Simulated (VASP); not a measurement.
# V3Au (Pm-3m) in VASP: single point with r2SCAN

Aim: the single point of V3Au with r2SCAN.

Program: VASP 6.6.1. These are calculated values, not measurements. Logs are shortened: lines on timing, memory, paths and dates and some standing lists are left out, and cuts for length are marked.

### 1 The cell of the first run

It takes space group Pm-3m (No. 221, cubic). The conventional cell has a = 3.964 Å, b = 3.964 Å, c = 3.964 Å, α = 90.00°, β = 90.00°, γ = 90.00°. Within 3.7 Å of V (site symmetry 4/mmm) lie 8 V at 2.80 Å and 4 Au at 2.80 Å. V (site symmetry 4/mmm) has 8 V at 2.80 Å and 4 Au at 2.80 Å within 3.7 Å. Within 3.7 Å of Au (site symmetry m-3m) lie 12 V at 2.80 Å.

### 2 Single point, r2SCAN, collinear spin, antiferromagnetic start

The input, POSCAR:

```
V3Au
1.0
    7.9280000000      0.0000000000      0.0000000000
    0.0000000000      3.9640000000      0.0000000000
    0.0000000000      0.0000000000      3.9640000000
V Au
6 2
Direct
    0.0000000000      0.5000000000      0.5000000000
    0.2500000000      0.0000000000      0.5000000000
    0.2500000000      0.5000000000      0.0000000000
    0.5000000000      0.5000000000      0.5000000000
    0.7500000000      0.0000000000      0.5000000000
    0.7500000000      0.5000000000      0.0000000000
    0.0000000000      0.0000000000      0.0000000000
    0.5000000000      0.0000000000      0.0000000000
```

The input, INCAR.step1:

```
ALGO = Normal
EDIFF = 1E-5
ENCUT = 550
GGA = PE
GGA_COMPAT = F
ISMEAR = -1
ISPIN = 2
KPAR = 4
LASPH = T
LCHARG = F
LMAXMIX = 4
LREAL = F
LWAVE = T
MAGMOM = 2 2 -2 -2 -2 2 0 0
NBANDS = 64
NELM = 200
PREC = Accurate
SIGMA = 0.05
```

The input, INCAR.step2:

```
ALGO = Normal
EDIFF = 1E-6
ENCUT = 550
GGA_COMPAT = F
ISIF = 2
ISMEAR = -1
ISPIN = 2
ISTART = 1
KPAR = 4
LASPH = T
LCHARG = T
LMAXMIX = 4
LMIXTAU = T
LORBIT = 11
LREAL = F
LVHAR = T
LWAVE = F
MAGMOM = 2 2 -2 -2 -2 2 0 0
METAGGA = R2SCAN
NBANDS = 64
NELM = 200
PREC = Accurate
SIGMA = 0.05
```

The input, KPOINTS:

```
k-points
0
Gamma
  4 8 8
```

Potentials or basis: VASP PAW PBE potentials, release 64 (V_sv, Au).

The run is started by

```bash
cat potpaw_PBE.64/V_sv/POTCAR potpaw_PBE.64/Au/POTCAR > POTCAR
cp INCAR.step1 INCAR
mpirun -np 4 vasp_std > vasp.out
cp INCAR.step2 INCAR
mpirun -np 4 vasp_std > vasp.out
```

OUTCAR:

```text
EDIFF = 1E-6
   ENCUT = 550
   ISIF = 2
   ISMEAR = -1
   ISPIN = 2
   ISTART = 1
   LASPH = T
   LORBIT = 11
   LREAL = F
   METAGGA = R2SCAN
   NELM = 200
   PREC = Accurate

 ion  position               nearest neighbor table
   1  0.000  0.500  0.500-   2 2.80   3 2.80   5 2.80   6 2.80   7 2.80   3 2.80   6 2.80   7 2.80
                             2 2.80   5 2.80   7 2.80   7 2.80
   2  0.250  0.000  0.500-   1 2.80   3 2.80   4 2.80   7 2.80   8 2.80   3 2.80   7 2.80   8 2.80
                             1 2.80   3 2.80   4 2.80   3 2.80
   3  0.250  0.500  0.000-   1 2.80   2 2.80   4 2.80   7 2.80   8 2.80   1 2.80   2 2.80   4 2.80
                             2 2.80   7 2.80   8 2.80   2 2.80
   4  0.500  0.500  0.500-   2 2.80   3 2.80   5 2.80   6 2.80   8 2.80   3 2.80   6 2.80   8 2.80
                             2 2.80   5 2.80   8 2.80   8 2.80
   5  0.750  0.000  0.500-   1 2.80   4 2.80   6 2.80   7 2.80   8 2.80   6 2.80   7 2.80   8 2.80
                             1 2.80   4 2.80   6 2.80   6 2.80
   6  0.750  0.500  0.000-   1 2.80   4 2.80   5 2.80   7 2.80   8 2.80   1 2.80   4 2.80   5 2.80
                             5 2.80   7 2.80   8 2.80   5 2.80
   7  0.000  0.000  0.000-   1 2.80   2 2.80   3 2.80   5 2.80   6 2.80   1 2.80   2 2.80   5 2.80
                             1 2.80   3 2.80   6 2.80   1 2.80
   8  0.500  0.000  0.000-   2 2.80   3 2.80   4 2.80   5 2.80   6 2.80   2 2.80   4 2.80   5 2.80
                             3 2.80   4 2.80   6 2.80   4 2.80

  LATTYP: Found a simple tetragonal cell.
 ALAT       =     3.9640000000
 C/A-ratio  =     2.0000000000

  Lattice vectors:

 A1 = (   0.0000000000,   3.9640000000,   0.0000000000)
 A2 = (   0.0000000000,   0.0000000000,   3.9640000000)
 A3 = (   7.9280000000,   0.0000000000,   0.0000000000)

Analysis of symmetry for initial positions (statically):
=====================================================================
 Subroutine PRICEL returns following result:

  LATTYP: Found a simple cubic cell.
 ALAT       =     3.9640000000
[... 12 lines left out ...]
 Subroutine GETGRP returns: Found 16 space group operations
 (whereof 16 operations were pure point group operations)
 out of a pool of 16 trial point group operations.

The static configuration has the point symmetry D_4h.

Analysis of symmetry for dynamics (positions and initial velocities):
=====================================================================
 Subroutine PRICEL returns following result:

  LATTYP: Found a simple cubic cell.
 ALAT       =     3.9640000000
[... 12 lines left out ...]
 Subroutine GETGRP returns: Found 16 space group operations
 (whereof 16 operations were pure point group operations)
 out of a pool of 16 trial point group operations.

The dynamic configuration has the point symmetry D_4h.

Analysis of structural, dynamic, and magnetic symmetry:
=====================================================================
 Subroutine PRICEL returns following result:

  LATTYP: Found a simple cubic cell.
 ALAT       =     3.9640000000
[... 12 lines left out ...]
 Subroutine GETGRP returns: Found  8 space group operations
 (whereof  8 operations were pure point group operations)
 out of a pool of 16 trial point group operations.

The overall configuration has the point symmetry D_2d.

 Subroutine INISYM returns: Found  8 space group operations
 (whereof  8 operations are pure point group operations),
 and found     2 'primitive' translations

----------------------------------------------------------------------------------------

                                     Primitive cell

  volume of cell :      62.2875

  direct lattice vectors                    reciprocal lattice vectors
     3.964000000  0.000000000  0.000000000     0.252270434  0.000000000  0.000000000
     0.000000000  3.964000000  0.000000000     0.000000000  0.252270434  0.000000000
     0.000000000  0.000000000  3.964000000     0.000000000  0.000000000  0.252270434

  length of vectors
     3.964000000  3.964000000  3.964000000     0.252270434  0.252270434  0.252270434

  position of ions in fractional coordinates (direct lattice)
     0.000000000  0.500000000  0.500000000
     0.500000000  0.000000000  0.500000000
     0.500000000  0.500000000  0.000000000
     0.000000000  0.000000000  0.000000000

  ion indices of the primitive-cell ions
   primitive index   ion index
                 1           1
                 2           2
                 3           3
                 4           7

----------------------------------------------------------------------------------------

 KPOINTS: k-points

Automatic generation of k-mesh.
 Grid dimensions read from file:
 generate k-points for:    4    8    8

 Generating k-lattice:

  Cartesian coordinates                     Fractional coordinates (reciprocal lattice)
     0.031533804  0.000000000  0.000000000     0.250000000  0.000000000  0.000000000
     0.000000000  0.031533804  0.000000000     0.000000000  0.125000000  0.000000000
     0.000000000  0.000000000  0.031533804     0.000000000  0.000000000  0.125000000

  Length of vectors
     0.031533804  0.031533804  0.031533804

  Shift w.r.t. Gamma in fractional coordinates (k-lattice)
     0.000000000  0.000000000  0.000000000

 Subroutine IBZKPT returns following result:
 ===========================================

 Found     45 irreducible k-points:

 Following reciprocal coordinates:
            Coordinates               Weight
  0.000000  0.000000  0.000000      1.000000
  0.250000  0.000000  0.000000      2.000000
  0.500000  0.000000  0.000000      1.000000
  0.000000  0.125000  0.000000      4.000000
  0.250000  0.125000  0.000000      8.000000
  0.500000  0.125000  0.000000      4.000000
[... 16 lines left out ...]
  0.250000  0.375000  0.125000     16.000000
  0.500000  0.375000  0.125000      8.000000
 [... further k-points ...]
   k-points           NKPTS =     45   k-points in BZ     NKDIM =     45   number of bands    NBANDS=     64
   number of dos      NEDOS =    301   number of ions     NIONS =      8
   total plane-waves  NPLWV =  57600
   dimension x,y,z NGX =    64 NGY =   30 NGZ =   30
   dimension x,y,z NGXF=   128 NGYF=   60 NGZF=   60
   ions per type =               6   2
   NGX,Y,Z   is equivalent  to a cutoff of  13.42, 12.58, 12.58 a.u.
   NGXF,Y,Z  is equivalent  to a cutoff of  26.84, 25.16, 25.16 a.u.
 SYSTEM =  unknown system
   PREC   = accura    normal or accurate (medium, high low for compatibility)
   ISTART =      1    job   : 0-new  1-cont  2-samecut
   ICHARG =      0    charge: 1-file 2-atom 10-const
   ISPIN  =      2    spin polarized calculation?
   LNONCOLLINEAR =      F non collinear calculations
   LSORBIT =      F    spin-orbit coupling
   LASPH  =      T    aspherical Exc in radial PAW
   ENCUT  =  550.0 eV  40.42 Ry    6.36 a.u.  15.16  7.58  7.58*2*pi/ulx,y,z
   NELM   =    200;   NELMIN=  2; NELMDL=  0     # of ELM steps
   EDIFF  = 0.1E-05   stopping-criterion for ELM
   LREAL  =      F    real-space projection
   EDIFFG = 0.1E-04   stopping-criterion for IOM
   NSW    =      0    number of steps for IOM
   IBRION =     -1    ionic relax: 0-MD 1-quasi-New 2-CG
   NFREE  =      0    steps in history (QN), initial steepest desc. (CG)
   ISIF   =      2    stress and relaxation
   ISYM   =      2    0-nonsym 1-usesym 2-fastsym
   POTIM  = 0.5000    time-step for ionic-motion
   TEBEG  =    0.0;   TEEND  =   0.0 temperature during run
   PSTRESS=    0.0 pullay stress
   NELECT =     100.0000    total number of electrons
   NUPDOWN=      -1.0000    fix difference up-down
   EMIN   =  10.00;   EMAX   =-10.00  energy-range for DOS
   EFERMI =   0.00;   METHOD = LEGACY
   ISMEAR =    -1;   SIGMA  =   0.05  broadening in eV -4-tet -1-fermi 0-gaus
   EFERMI_NEDOS =   21; number of points for ismear=-14 and -15
   IALGO  =     38    algorithm
   IMIX   =      4    mixing-type and parameters
     AMIX     =   0.40;   BMIX     =  1.00
     AMIX_MAG =   1.60;   BMIX_MAG =  1.00
  volume/ion in A,a.u.               =      15.57       105.08
  Fermi-wavevector in a.u.,A,eV,Ry     =   1.521474  2.875169 31.495895  2.314883
  Thomas-Fermi vector in A             =   2.630184
   LORBIT       =     11    0 simple, 1 ext, 2 COOP (PROOUT), +10 PAW based schemes
   METAGGA = R2SCAN    functional components
   LHFCALC =     F    Hartree Fock is set to
   AEXX    =    0.0000 exact exchange contribution
   IVDW    =     0    specifies the selected vdW correction
   LEPSILON=     F    determine dielectric tensor
   LRPA    =     F    only Hartree local field effects (RPA)
 spin polarized calculation
  energy-cutoff  :      550.00
  volume of cell :      124.58
 maximum number of plane-waves:      3679
 NGX is ok and might be reduce to    64
   NGX = 31   NGY = 15   NGZ = 15

 number of electron     100.0000042 magnetization       0.0000000

 number of electron     100.0000042 magnetization      -0.0000000

 Free energy of the ion-electron system (eV)
  ---------------------------------------------------
  ext. energy  EPLUGINS =         0.00000000
  ---------------------------------------------------
  free energy    TOTEN  =      -185.17317351 eV

  energy without entropy =     -185.05184962  energy(sigma->0) =     -185.11251156

 E-fermi :   8.9554     XC(G=0): -13.5249

 val. band max:        8.9496759155   @ k =   0.2500   0.3750   0.3750
 cond. band min:       8.9627585252   @ k =   0.5000   0.5000   0.5000
 fundamental gap:      0.0130826097
 Fermi energy:         8.9554234743

 spin component 1

 k-point     1 :       0.0000    0.0000    0.0000
  band No.  band energies     occupation
      1     -57.8964      1.00000
      2     -57.8646      1.00000
      3     -57.8253      1.00000
      4     -57.8014      1.00000
      5     -57.7645      1.00000
      6     -57.7568      1.00000
[... 1549 lines left out ...]
     61      10.6793      0.00000
     62      10.7660      0.00000

 [... further k-points ...]

 spin component 2

 k-point     1 :       0.0000    0.0000    0.0000
  band No.  band energies     occupation
      1     -57.8964      1.00000
      2     -57.8646      1.00000
      3     -57.8253      1.00000
      4     -57.8014      1.00000
      5     -57.7645      1.00000
      6     -57.7568      1.00000
[... 1549 lines left out ...]
     61      10.6793      0.00000
     62      10.7660      0.00000

 [... further k-points ...]

 [bands above 62 left out]

------------------------ aborting loop because EDIFF is reached ----------------------------------------

  FORCE on cell =-STRESS in cart. coord.  units (eV):
  Direction    XX          YY          ZZ          XY          YZ          ZX
  --------------------------------------------------------------------------------------
  -------------------------------------------------------------------------------------
  Total      -10.9643477    -10.7709669    -10.7709669      0.0000000      0.0000000      0.0000000
  in kB     -141.0140701   -138.5269718   -138.5269718      0.0000000      0.0000000      0.0000000
  external PRESSURE =    -139.3560046 kB  Pullay stress =       0.0000000 kB

 VOLUME and BASIS-vectors are now :
 -----------------------------------------------------------------------------
  energy-cutoff  :      550.00
  volume of cell :      124.58
      direct lattice vectors                 reciprocal lattice vectors
     7.928000000  0.000000000  0.000000000     0.126135217  0.000000000  0.000000000
     0.000000000  3.964000000  0.000000000     0.000000000  0.252270434  0.000000000
     0.000000000  0.000000000  3.964000000     0.000000000  0.000000000  0.252270434

 POSITION                                       TOTAL-FORCE (eV/Angst)
 -----------------------------------------------------------------------------------
      0.00000      1.98200      1.98200         0.000000      0.000000     -0.000000
      1.98200      0.00000      1.98200         0.000009     -0.000000     -0.000000
      1.98200      1.98200      0.00000        -0.000009     -0.000000      0.000000
      3.96400      1.98200      1.98200         0.000000      0.000000     -0.000000
      5.94600      0.00000      1.98200         0.000009     -0.000000     -0.000000
      5.94600      1.98200      0.00000        -0.000009     -0.000000      0.000000
      0.00000      0.00000      0.00000         0.000000     -0.000000     -0.000000
      3.96400      0.00000      0.00000         0.000000     -0.000000     -0.000000
 -----------------------------------------------------------------------------------
    total drift:                                0.000000      0.000000      0.000000

  FREE ENERGIE OF THE ION-ELECTRON SYSTEM (eV)
  ---------------------------------------------------
  free  energy   TOTEN  =      -185.1731735099 eV

  energy  without entropy=     -185.0518496151  energy(sigma->0) =     -185.11251156

 total charge

# of ion       s       p       d       tot
------------------------------------------
    1        2.274   6.180   2.913  11.367
    2        2.274   6.179   2.913  11.367
    3        2.274   6.179   2.913  11.367
    4        2.274   6.180   2.913  11.367
    5        2.274   6.179   2.913  11.367
    6        2.274   6.179   2.913  11.367
    7        0.730   0.640   8.504   9.873
    8        0.730   0.640   8.504   9.873
--------------------------------------------------
tot         15.106  38.355  34.486  87.947

 magnetization (x)

# of ion       s       p       d       tot
------------------------------------------
    1       -0.000  -0.000  -0.000  -0.000
    2       -0.002   0.001  -0.070  -0.072
    3        0.002  -0.001   0.070   0.072
    4        0.000   0.000   0.000   0.000
    5        0.002  -0.001   0.070   0.072
    6       -0.002   0.001  -0.070  -0.072
    7        0.000   0.000  -0.000  -0.000
    8       -0.000  -0.000   0.000   0.000
--------------------------------------------------
tot          0.000   0.000   0.000   0.000
```

Run time: 12 min. Hardware: 4 MPI ranks of Intel Xeon 6975P-C (Granite Rapids), shared host; peak memory 0.69 GiB.

Results:

| Property | Result |
| --- | --- |
| Free energy | -185.1732 eV |
| Pressure | -13.9 GPa |
| Band gap on the k mesh | zero (filled and empty bands overlap) |
| Net moment | 0.00 μB per cell |
| Site moments | V -0.00, -0.07, +0.07, +0.00 (each value once); Au -0.00, +0.00 μB |
| Valence electrons inside the program's atomic spheres | V 11.37; Au 9.87 |

Stress tensor (GPa, compression positive):
```
-14.10   0.00   0.00
  0.00 -13.85   0.00
  0.00   0.00 -13.85
```

Caveat: the cell stands under tension; the PAW data sets were made with another functional, which shifts forces and pressure a little; spin-orbit coupling is left out, which moves the levels of the heavy elements.
